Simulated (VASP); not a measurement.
**InPt3 (Yixunite): single point with r2SCAN**

The system is InPt3 (Yixunite).

```xyz
4
Lattice="3.9336 0.0000 0.0000 0.0000 3.9336 0.0000 0.0000 0.0000 3.9336" Properties=species:S:1:pos:R:3 pbc="T T T"
In    0.0000    0.0000    0.0000
Pt    1.9668    1.9668    0.0000
Pt    0.0000    1.9668    1.9668
Pt    1.9668    0.0000    1.9668
```

| Item | Value |
| --- | --- |
| Program | VASP 6.6.1 |
| Task | single point |
| Functional | r2SCAN |
| Potentials or basis | VASP PAW PBE potentials, release 64 (In_d, Pt) |
| Cutoff | 520 eV |
| k mesh | 8 × 8 × 8 |
| Occupations | fermi-dirac, width 0.1 eV |
| Spin | no spin polarisation |

The pressure is 16.9 GPa.

Levels at points of the mesh, in eV from the Fermi level:
| k point | band 18 | band 19 | band 20 | band 21 | band 22 | band 23 | band 24 | band 25 | band 26 | band 27 |
| --- | --- | --- | --- | --- | --- | --- | --- | --- | --- | --- |
| (0.00, 0.00, 0.00) | -0.04 | 0.28 | 0.28 | 0.28 | 0.58 | 0.58 | 0.58 | 6.63 | 7.83 | 7.83 |
| (0.50, 0.00, 0.00) | -2.30 | -2.30 | -2.20 | -0.93 | 0.58 | 4.69 | 6.36 | 6.36 | 6.74 | 6.74 |
| (0.50, 0.50, 0.00) | -2.72 | -2.04 | -1.88 | -1.73 | -0.57 | 1.67 | 1.67 | 7.94 | 9.90 | 9.90 |
| (0.50, 0.50, 0.50) | -2.19 | -1.77 | -1.77 | -0.37 | 0.06 | 0.06 | 0.06 | 3.82 | 4.78 | 4.78 |

Wall time 91 s on 1 thread of Intel(R) Xeon(R) 6975P-C (Granite Rapids), with other jobs on the host, peak memory 0.2 GiB.

Caveat: the PAW data sets were made with another functional, which shifts forces and pressure a little; spin-orbit coupling is left out, which moves the levels of the heavy elements.
